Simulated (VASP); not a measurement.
# TlCl (Pm-3m) in VASP: settings compared

TlCl is run at these levels: B3LYP, HSE06; tasks: single point.

All numbers are computed with VASP 6.6.1; they aren't measurements. Logs are shortened: lines on timing, memory, paths and dates and some standing lists are left out, and cuts for length are marked.

## (1) The cell of the first run

The structure is cubic, space group Pm-3m (No. 221). Conventional cell: a = 3.834 Å, b = 3.834 Å, c = 3.834 Å, α = 90.00°, β = 90.00°, γ = 90.00°. Within 4.4 Å of Tl (site symmetry m-3m) lie 8 Cl at 3.32 Å and 6 Tl at 3.83 Å. Within 4.4 Å of Cl (site symmetry m-3m) lie 8 Tl at 3.32 Å and 6 Cl at 3.83 Å.

## (2) Single point, B3LYP

Contents of POSCAR:

```
TlCl
1.0
    3.8340000000      0.0000000000      0.0000000000
    0.0000000000      3.8340000000      0.0000000000
    0.0000000000      0.0000000000      3.8340000000
Tl Cl
1 1
Direct
    0.0000000000      0.0000000000      0.0000000000
    0.5000000000      0.5000000000      0.5000000000
```

Contents of INCAR.step1:

```
  PREC = Accurate
  ENCUT = 400
  EDIFF = 1E-5
  ISMEAR = 0
  SIGMA = 0.02
  LREAL = False
  LASPH = True
  NELM = 120
  ALGO = Normal
  ISIF = 2
  LWAVE = True
  LCHARG = False
  NBANDS = 17
  GGA = PE
  GGA_COMPAT = False
  LUSENCCL = False
```

Contents of INCAR.step2:

```
  PREC = Accurate
  ENCUT = 400
  EDIFF = 1E-6
  ISMEAR = 0
  SIGMA = 0.02
  LREAL = False
  LASPH = True
  NELM = 120
  ALGO = Normal
  ISIF = 2
  LWAVE = False
  LCHARG = False
  GGA = B3
  LHFCALC = True
  AEXX = 0.2
  AGGAX = 0.72
  AGGAC = 0.81
  ALDAC = 0.19
  PRECFOCK = Normal
  NBANDS = 17
  ISTART = 1
  GGA_COMPAT = False
  LUSENCCL = False
```

Contents of KPOINTS:

```
Automatic mesh
0
Gamma
  4 4 4
```

Potentials or basis: VASP PAW PBE potentials, release 64 (Tl_d, Cl).

On the command line:

```bash
> cat potpaw_PBE.64/Tl_d/POTCAR potpaw_PBE.64/Cl/POTCAR > POTCAR
> cp INCAR.step1 INCAR
> mpirun -np 1 vasp_std > vasp.out
> cp INCAR.step2 INCAR
> mpirun -np 1 vasp_std > vasp.out
```

OUTCAR:

```text
PREC = Accurate
   ENCUT = 400
   EDIFF = 1E-6
   ISMEAR = 0
   LREAL = False
   LASPH = True
   NELM = 120
   ISIF = 2
   GGA = B3
   LHFCALC = True
   AEXX = 0.2
   PRECFOCK = Normal
   ISTART = 1

 ion  position               nearest neighbor table
   1  0.000  0.000  0.000-   2 3.32   2 3.32   2 3.32   2 3.32   2 3.32   2 3.32   2 3.32   2 3.32

   2  0.500  0.500  0.500-   1 3.32   1 3.32   1 3.32   1 3.32   1 3.32   1 3.32   1 3.32   1 3.32

  LATTYP: Found a simple cubic cell.
 ALAT       =     3.8340000000

  Lattice vectors:

 A1 = (   3.8340000000,   0.0000000000,   0.0000000000)
 A2 = (   0.0000000000,   3.8340000000,   0.0000000000)
 A3 = (   0.0000000000,   0.0000000000,   3.8340000000)

Analysis of symmetry for initial positions (statically):
=====================================================================
 Subroutine PRICEL returns:
 Original cell was already a primitive cell.

 Routine SETGRP: Setting up the symmetry group for a
 simple cubic supercell.

 Subroutine GETGRP returns: Found 48 space group operations
 (whereof 48 operations were pure point group operations)
 out of a pool of 48 trial point group operations.

The static configuration has the point symmetry O_h .

Analysis of symmetry for dynamics (positions and initial velocities):
=====================================================================
 Subroutine PRICEL returns:
 Original cell was already a primitive cell.

 Routine SETGRP: Setting up the symmetry group for a
 simple cubic supercell.

 Subroutine GETGRP returns: Found 48 space group operations
 (whereof 48 operations were pure point group operations)
 out of a pool of 48 trial point group operations.

The dynamic configuration has the point symmetry O_h .

 Subroutine INISYM returns: Found 48 space group operations
 (whereof 48 operations are pure point group operations),
 and found     1 'primitive' translations

----------------------------------------------------------------------------------------

                                     Primitive cell

  volume of cell :      56.3581

  direct lattice vectors                    reciprocal lattice vectors
     3.834000000  0.000000000  0.000000000     0.260824204  0.000000000  0.000000000
     0.000000000  3.834000000  0.000000000     0.000000000  0.260824204  0.000000000
[... 75 lines left out ...]
   NFREE  =      0    steps in history (QN), initial steepest desc. (CG)
   ISIF   =      2    stress and relaxation
   ISYM   =      3    0-nonsym 1-usesym 2-fastsym
   POTIM  = 0.5000    time-step for ionic-motion
   TEBEG  =    0.0;   TEEND  =   0.0 temperature during run
   PSTRESS=    0.0 pullay stress
   NELECT =      20.0000    total number of electrons
   NUPDOWN=      -1.0000    fix difference up-down
   EMIN   =  10.00;   EMAX   =-10.00  energy-range for DOS
   EFERMI =   0.00;   METHOD = LEGACY
   ISMEAR =     0;   SIGMA  =   0.02  broadening in eV -4-tet -1-fermi 0-gaus
   EFERMI_NEDOS =   21; number of points for ismear=-14 and -15
   IALGO  =     38    algorithm
   IMIX   =      1    mixing-type and parameters
     AMIX     =   0.40;   BMIX     =  1.00
     AMIX_MAG =   1.60;   BMIX_MAG =  1.00
  volume/ion in A,a.u.               =      28.18       190.16
  Fermi-wavevector in a.u.,A,eV,Ry     =   1.159043  2.190273 18.277790  1.343380
  Thomas-Fermi vector in A             =   2.295639
   LORBIT       =      0    0 simple, 1 ext, 2 COOP (PROOUT), +10 PAW based schemes
   GGA     = B3    functional components
   LHFCALC =     T    Hartree Fock is set to
   PRECFOCK=normal    Normal, Fast or Accurate (Low or Medium for compatibility)
   ENCUT4O =  -1.0   cutoff for four orbital integrals eV
   NKREDX  =     1    reduce k-point grid by
   NKREDY  =     1    reduce k-point grid by
   NKREDZ  =     1    reduce k-point grid by
   AEXX    =    0.2000 exact exchange contribution
   HFSCREEN=    0.0000 screening length (either q_TF or 0.3 A-1)
   HFSCREENC=   0.0000 screening length for correlation (either q_TF or 0.3 A-1)
   ENCUTFOCK=  -1.0 apply spherical cutoff to Coloumb kernel
   IVDW    =     0    specifies the selected vdW correction
   LEPSILON=     F    determine dielectric tensor
   LRPA    =     F    only Hartree local field effects (RPA)
 non-spin polarized calculation
 Gauss-broadening in eV      SIGMA  =   0.02
  energy-cutoff  :      400.00
  volume of cell :       56.36
 maximum number of plane-waves:      1064
 NGX is ok and might be reduce to    28
  NGX = 20; NGY = 20; NGZ = 20

 number of electron      19.9999993 magnetization

 Free energy of the ion-electron system (eV)
  ---------------------------------------------------
  ext. energy  EPLUGINS =         0.00000000
  ---------------------------------------------------
  free energy    TOTEN  =        -6.94846651 eV

  energy without entropy =       -6.94846651  energy(sigma->0) =       -6.94846651

 E-fermi :   2.2090     XC(G=0):  -7.3467

 val. band max:        2.0926005974   @ k =   0.5000   0.0000   0.0000
 cond. band min:       5.4470536105   @ k =   0.5000   0.0000   0.0000
 fundamental gap:      3.3544530130
 Fermi energy:         2.2089981878

 k-point     1 :       0.0000    0.0000    0.0000
  band No.  band energies     occupation
      1     -12.8827      2.00000
      2      -8.8485      2.00000
      3      -8.8485      2.00000
      4      -8.6086      2.00000
      5      -8.6086      2.00000
      6      -8.6086      2.00000
[... 177 lines left out ...]
      4      -8.7935      2.00000
      5      -8.5283      2.00000
      6      -8.5283      2.00000
[... 9 lines left out ...]
     16      16.7727      0.00000
     17      20.9616      0.00000

------------------------ aborting loop because EDIFF is reached ----------------------------------------

  FORCE on cell =-STRESS in cart. coord.  units (eV):
  Direction    XX          YY          ZZ          XY          YZ          ZX
  --------------------------------------------------------------------------------------
  -------------------------------------------------------------------------------------
  Total        0.9753875      0.9753875      0.9753875      0.0000000     -0.0000000      0.0000000
  in kB       27.7288226     27.7288226     27.7288226      0.0000000     -0.0000000      0.0000000
  external PRESSURE =      27.7288226 kB  Pullay stress =       0.0000000 kB

 VOLUME and BASIS-vectors are now :
 -----------------------------------------------------------------------------
  energy-cutoff  :      400.00
  volume of cell :       56.36
      direct lattice vectors                 reciprocal lattice vectors
     3.834000000  0.000000000  0.000000000     0.260824204  0.000000000  0.000000000
     0.000000000  3.834000000  0.000000000     0.000000000  0.260824204  0.000000000
     0.000000000  0.000000000  3.834000000     0.000000000  0.000000000  0.260824204

 POSITION                                       TOTAL-FORCE (eV/Angst)
 -----------------------------------------------------------------------------------
      0.00000      0.00000      0.00000         0.000000      0.000000      0.000000
      1.91700      1.91700      1.91700         0.000000      0.000000      0.000000
 -----------------------------------------------------------------------------------
    total drift:                               -0.000000     -0.000000     -0.000000

  FREE ENERGIE OF THE ION-ELECTRON SYSTEM (eV)
  ---------------------------------------------------
  free  energy   TOTEN  =        -6.9484665065 eV

  energy  without entropy=       -6.9484665065  energy(sigma->0) =       -6.94846651
```

OUTCAR.step1:

```text
PREC = Accurate
   ENCUT = 400
   EDIFF = 1E-5
   ISMEAR = 0
   LREAL = False
[... 407 lines left out ...]
      0.00000      0.00000      0.00000         0.000000      0.000000      0.000000
      1.91700      1.91700      1.91700         0.000000      0.000000      0.000000
 -----------------------------------------------------------------------------------
    total drift:                                0.000000      0.000000      0.000000

  FREE ENERGIE OF THE ION-ELECTRON SYSTEM (eV)
  ---------------------------------------------------
  free  energy   TOTEN  =        -5.9973958865 eV

  energy  without entropy=       -5.9973958865  energy(sigma->0) =       -5.99739589
```

Wall time 11 min (1 × NVIDIA H100 80GB with 1 thread of AMD EPYC 7R13 (Zen 3), shared host); peak memory 1.2 GiB.

What came out:

```yaml
Free_energy: -6.9485 eV
Pressure: 2.8 GPa
Band_gap_on_the_k_mesh: 3.35 eV
```

Levels at points of the mesh, in eV from the valence-band top:
| k point | band 7 | band 8 | band 9 | band 10 | band 11 | band 12 | band 13 | band 14 |
| --- | --- | --- | --- | --- | --- | --- | --- | --- |
| (0.00, 0.00, 0.00) | -4.74 | -1.79 | -1.79 | -1.79 | 9.31 | 9.31 | 9.31 | 9.41 |
| (0.50, 0.00, 0.00) | -5.84 | -1.33 | -1.33 | 0.00 | 3.35 | 7.97 | 7.97 | 10.39 |
| (0.50, 0.50, 0.00) | -3.47 | -3.30 | -3.30 | -1.29 | 6.26 | 6.26 | 9.93 | 10.04 |
| (0.50, 0.50, 0.50) | -2.31 | -2.31 | -2.31 | -2.16 | 3.80 | 3.80 | 3.80 | 14.68 |

Caveat: the PAW data sets were made with another functional, which shifts forces and pressure a little; spin-orbit coupling is left out, which moves the levels of the heavy elements. A k mesh can miss the band edges.

## (3) Single point, HSE06, non-collinear spin, zero start, spin-orbit coupling

POSCAR is that of step 2.

Contents of INCAR.step1:

```
PREC = Accurate
ENCUT = 400
EDIFF = 1E-5
ISMEAR = 0
SIGMA = 0.02
LREAL = F
LASPH = T
NELM = 200
ALGO = Normal
ISIF = 2
LWAVE = T
LCHARG = F
LNONCOLLINEAR = T
MAGMOM = 0 0 0 0 0 0
LORBIT = 11
LSORBIT = T
GGA_COMPAT = F
LORBMOM = T
NBANDS = 32
GGA = PE
LUSENCCL = F
```

Contents of INCAR.step2:

```
PREC = Accurate
ENCUT = 400
EDIFF = 1E-6
ISMEAR = 0
SIGMA = 0.02
LREAL = F
LASPH = T
NELM = 200
ALGO = Normal
ISIF = 2
LWAVE = F
LCHARG = F
LNONCOLLINEAR = T
MAGMOM = 0 0 0 0 0 0
LORBIT = 11
LSORBIT = T
GGA_COMPAT = F
LORBMOM = T
GGA = PE
LHFCALC = T
HFSCREEN = 0.2079
PRECFOCK = Normal
NBANDS = 32
ISTART = 1
LUSENCCL = F
```

Contents of KPOINTS:

```
regular mesh
0
Gamma
  4 4 4
```

Potentials or basis: VASP PAW PBE potentials, release 64 (Tl_d, Cl).

On the command line:

```bash
> cat potpaw_PBE.64/Tl_d/POTCAR potpaw_PBE.64/Cl/POTCAR > POTCAR
> cp INCAR.step1 INCAR
> mpirun -np 1 vasp_ncl > vasp.out
> cp INCAR.step2 INCAR
> mpirun -np 1 vasp_ncl > vasp.out
```

OUTCAR:

```text
PREC = Accurate
   ENCUT = 400
   EDIFF = 1E-6
   ISMEAR = 0
   LREAL = F
   LASPH = T
   NELM = 200
   ISIF = 2
   LNONCOLLINEAR = T
   LORBIT = 11
   LSORBIT = T
   GGA = PE
   LHFCALC = T
   HFSCREEN = 0.2079
   PRECFOCK = Normal
   ISTART = 1

 ion  position               nearest neighbor table
   1  0.000  0.000  0.000-   2 3.32   2 3.32   2 3.32   2 3.32   2 3.32   2 3.32   2 3.32   2 3.32

   2  0.500  0.500  0.500-   1 3.32   1 3.32   1 3.32   1 3.32   1 3.32   1 3.32   1 3.32   1 3.32

  LATTYP: Found a simple cubic cell.
 ALAT       =     3.8340000000

  Lattice vectors:

 A1 = (   3.8340000000,   0.0000000000,   0.0000000000)
 A2 = (   0.0000000000,   3.8340000000,   0.0000000000)
 A3 = (   0.0000000000,   0.0000000000,   3.8340000000)

Analysis of symmetry for initial positions (statically):
=====================================================================
 Subroutine PRICEL returns:
 Original cell was already a primitive cell.

 Routine SETGRP: Setting up the symmetry group for a
 simple cubic supercell.

 Subroutine GETGRP returns: Found 48 space group operations
 (whereof 48 operations were pure point group operations)
 out of a pool of 48 trial point group operations.

The static configuration has the point symmetry O_h .

Analysis of symmetry for dynamics (positions and initial velocities):
=====================================================================
 Subroutine PRICEL returns:
 Original cell was already a primitive cell.

 Routine SETGRP: Setting up the symmetry group for a
 simple cubic supercell.

 Subroutine GETGRP returns: Found 48 space group operations
 (whereof 48 operations were pure point group operations)
 out of a pool of 48 trial point group operations.

The dynamic configuration has the point symmetry O_h .

Analysis of structural, dynamic, and magnetic symmetry:
[... 549 lines left out ...]
 ----------------------------------------
            0.000  -0.000   0.000

 orbital moment (y)

 # of ion     p       d       tot
 ----------------------------------------
  1         0.000   0.000   0.000
  2         0.000   0.000   0.000
 ----------------------------------------
            0.000   0.000   0.000

 orbital moment (z)

 # of ion     p       d       tot
 ----------------------------------------
  1        -0.000   0.000   0.000
  2         0.000   0.000   0.000
 ----------------------------------------
            0.000   0.000   0.000

 Spin-Orbit-Coupling matrix elements

 Ion:    1  E_soc:     -0.3322450
 l=   1
     0.0000000    -0.0082819    -0.0082819
    -0.0082819     0.0000000    -0.0082819
    -0.0082819    -0.0082819     0.0000000
 l=   2
     0.0000000    -0.0093274     0.0000000    -0.0093274    -0.0377649
    -0.0093274     0.0000000    -0.0283237    -0.0093274    -0.0094412
     0.0000000    -0.0283237     0.0000000    -0.0283237     0.0000000
    -0.0093274    -0.0093274    -0.0283237     0.0000000    -0.0094412
    -0.0377649    -0.0094412     0.0000000    -0.0094412     0.0000000
 l=   3
     0.0000000     0.0000000     0.0000000     0.0000000     0.0000000     0.0000000     0.0000000
     0.0000000     0.0000000     0.0000000     0.0000000     0.0000000     0.0000000     0.0000000
     0.0000000     0.0000000     0.0000000     0.0000000     0.0000000     0.0000000     0.0000000
     0.0000000     0.0000000     0.0000000     0.0000000     0.0000000     0.0000000     0.0000000
     0.0000000     0.0000000     0.0000000     0.0000000     0.0000000     0.0000000     0.0000000
     0.0000000     0.0000000     0.0000000     0.0000000     0.0000000     0.0000000     0.0000000
     0.0000000     0.0000000     0.0000000     0.0000000     0.0000000     0.0000000     0.0000000

 Ion:    2  E_soc:     -0.0037590
 l=   1
     0.0000000    -0.0006265    -0.0006265
    -0.0006265     0.0000000    -0.0006265
    -0.0006265    -0.0006265     0.0000000
 l=   2
     0.0000000     0.0000000     0.0000000     0.0000000     0.0000000
     0.0000000     0.0000000     0.0000000     0.0000000     0.0000000
     0.0000000     0.0000000     0.0000000     0.0000000     0.0000000
     0.0000000     0.0000000     0.0000000     0.0000000     0.0000000
     0.0000000     0.0000000     0.0000000     0.0000000     0.0000000
 l=   3
     0.0000000     0.0000000     0.0000000     0.0000000     0.0000000     0.0000000     0.0000000
     0.0000000     0.0000000     0.0000000     0.0000000     0.0000000     0.0000000     0.0000000
     0.0000000     0.0000000     0.0000000     0.0000000     0.0000000     0.0000000     0.0000000
     0.0000000     0.0000000     0.0000000     0.0000000     0.0000000     0.0000000     0.0000000
     0.0000000     0.0000000     0.0000000     0.0000000     0.0000000     0.0000000     0.0000000
     0.0000000     0.0000000     0.0000000     0.0000000     0.0000000     0.0000000     0.0000000
     0.0000000     0.0000000     0.0000000     0.0000000     0.0000000     0.0000000     0.0000000

 total charge

# of ion       s       p       d       tot
------------------------------------------
    1        1.343   0.103   9.690  11.137
    2        1.595   3.524   0.000   5.119
--------------------------------------------------
tot          2.938   3.628   9.690  16.256

 magnetization (x)

# of ion       s       p       d       tot
------------------------------------------
    1        0.000   0.000  -0.000  -0.000
    2        0.000   0.000   0.000   0.000
--------------------------------------------------
tot          0.000   0.000  -0.000   0.000

 magnetization (y)

# of ion       s       p       d       tot
------------------------------------------
    1       -0.000   0.000  -0.000  -0.000
    2        0.000   0.000   0.000   0.000
--------------------------------------------------
tot         -0.000   0.000  -0.000  -0.000

 magnetization (z)

# of ion       s       p       d       tot
------------------------------------------
    1        0.000   0.000   0.000   0.000
    2       -0.000   0.000   0.000   0.000
--------------------------------------------------
tot         -0.000   0.000   0.000   0.000
```

Run time: 21 min. Hardware: 1 × NVIDIA H100 80GB with 1 thread of AMD EPYC 7R13 (Zen 3), shared host; peak memory 1.2 GiB.

Results:

```
Free energy                                           : -7.3299 eV
Pressure                                              : 0.8 GPa
Net moment                                            : 0.00 μB per cell
Valence electrons inside the program's atomic spheres : Tl 11.14; Cl 5.12
```

Moments on the atoms (μB; x, y, z):
```
Tl  0.00 0.00 0.00
Cl  0.00 0.00 0.00
```

Caveat: the k points lie up to 0.41 Å⁻¹ apart; the PAW data sets were made with another functional, which shifts forces and pressure a little.
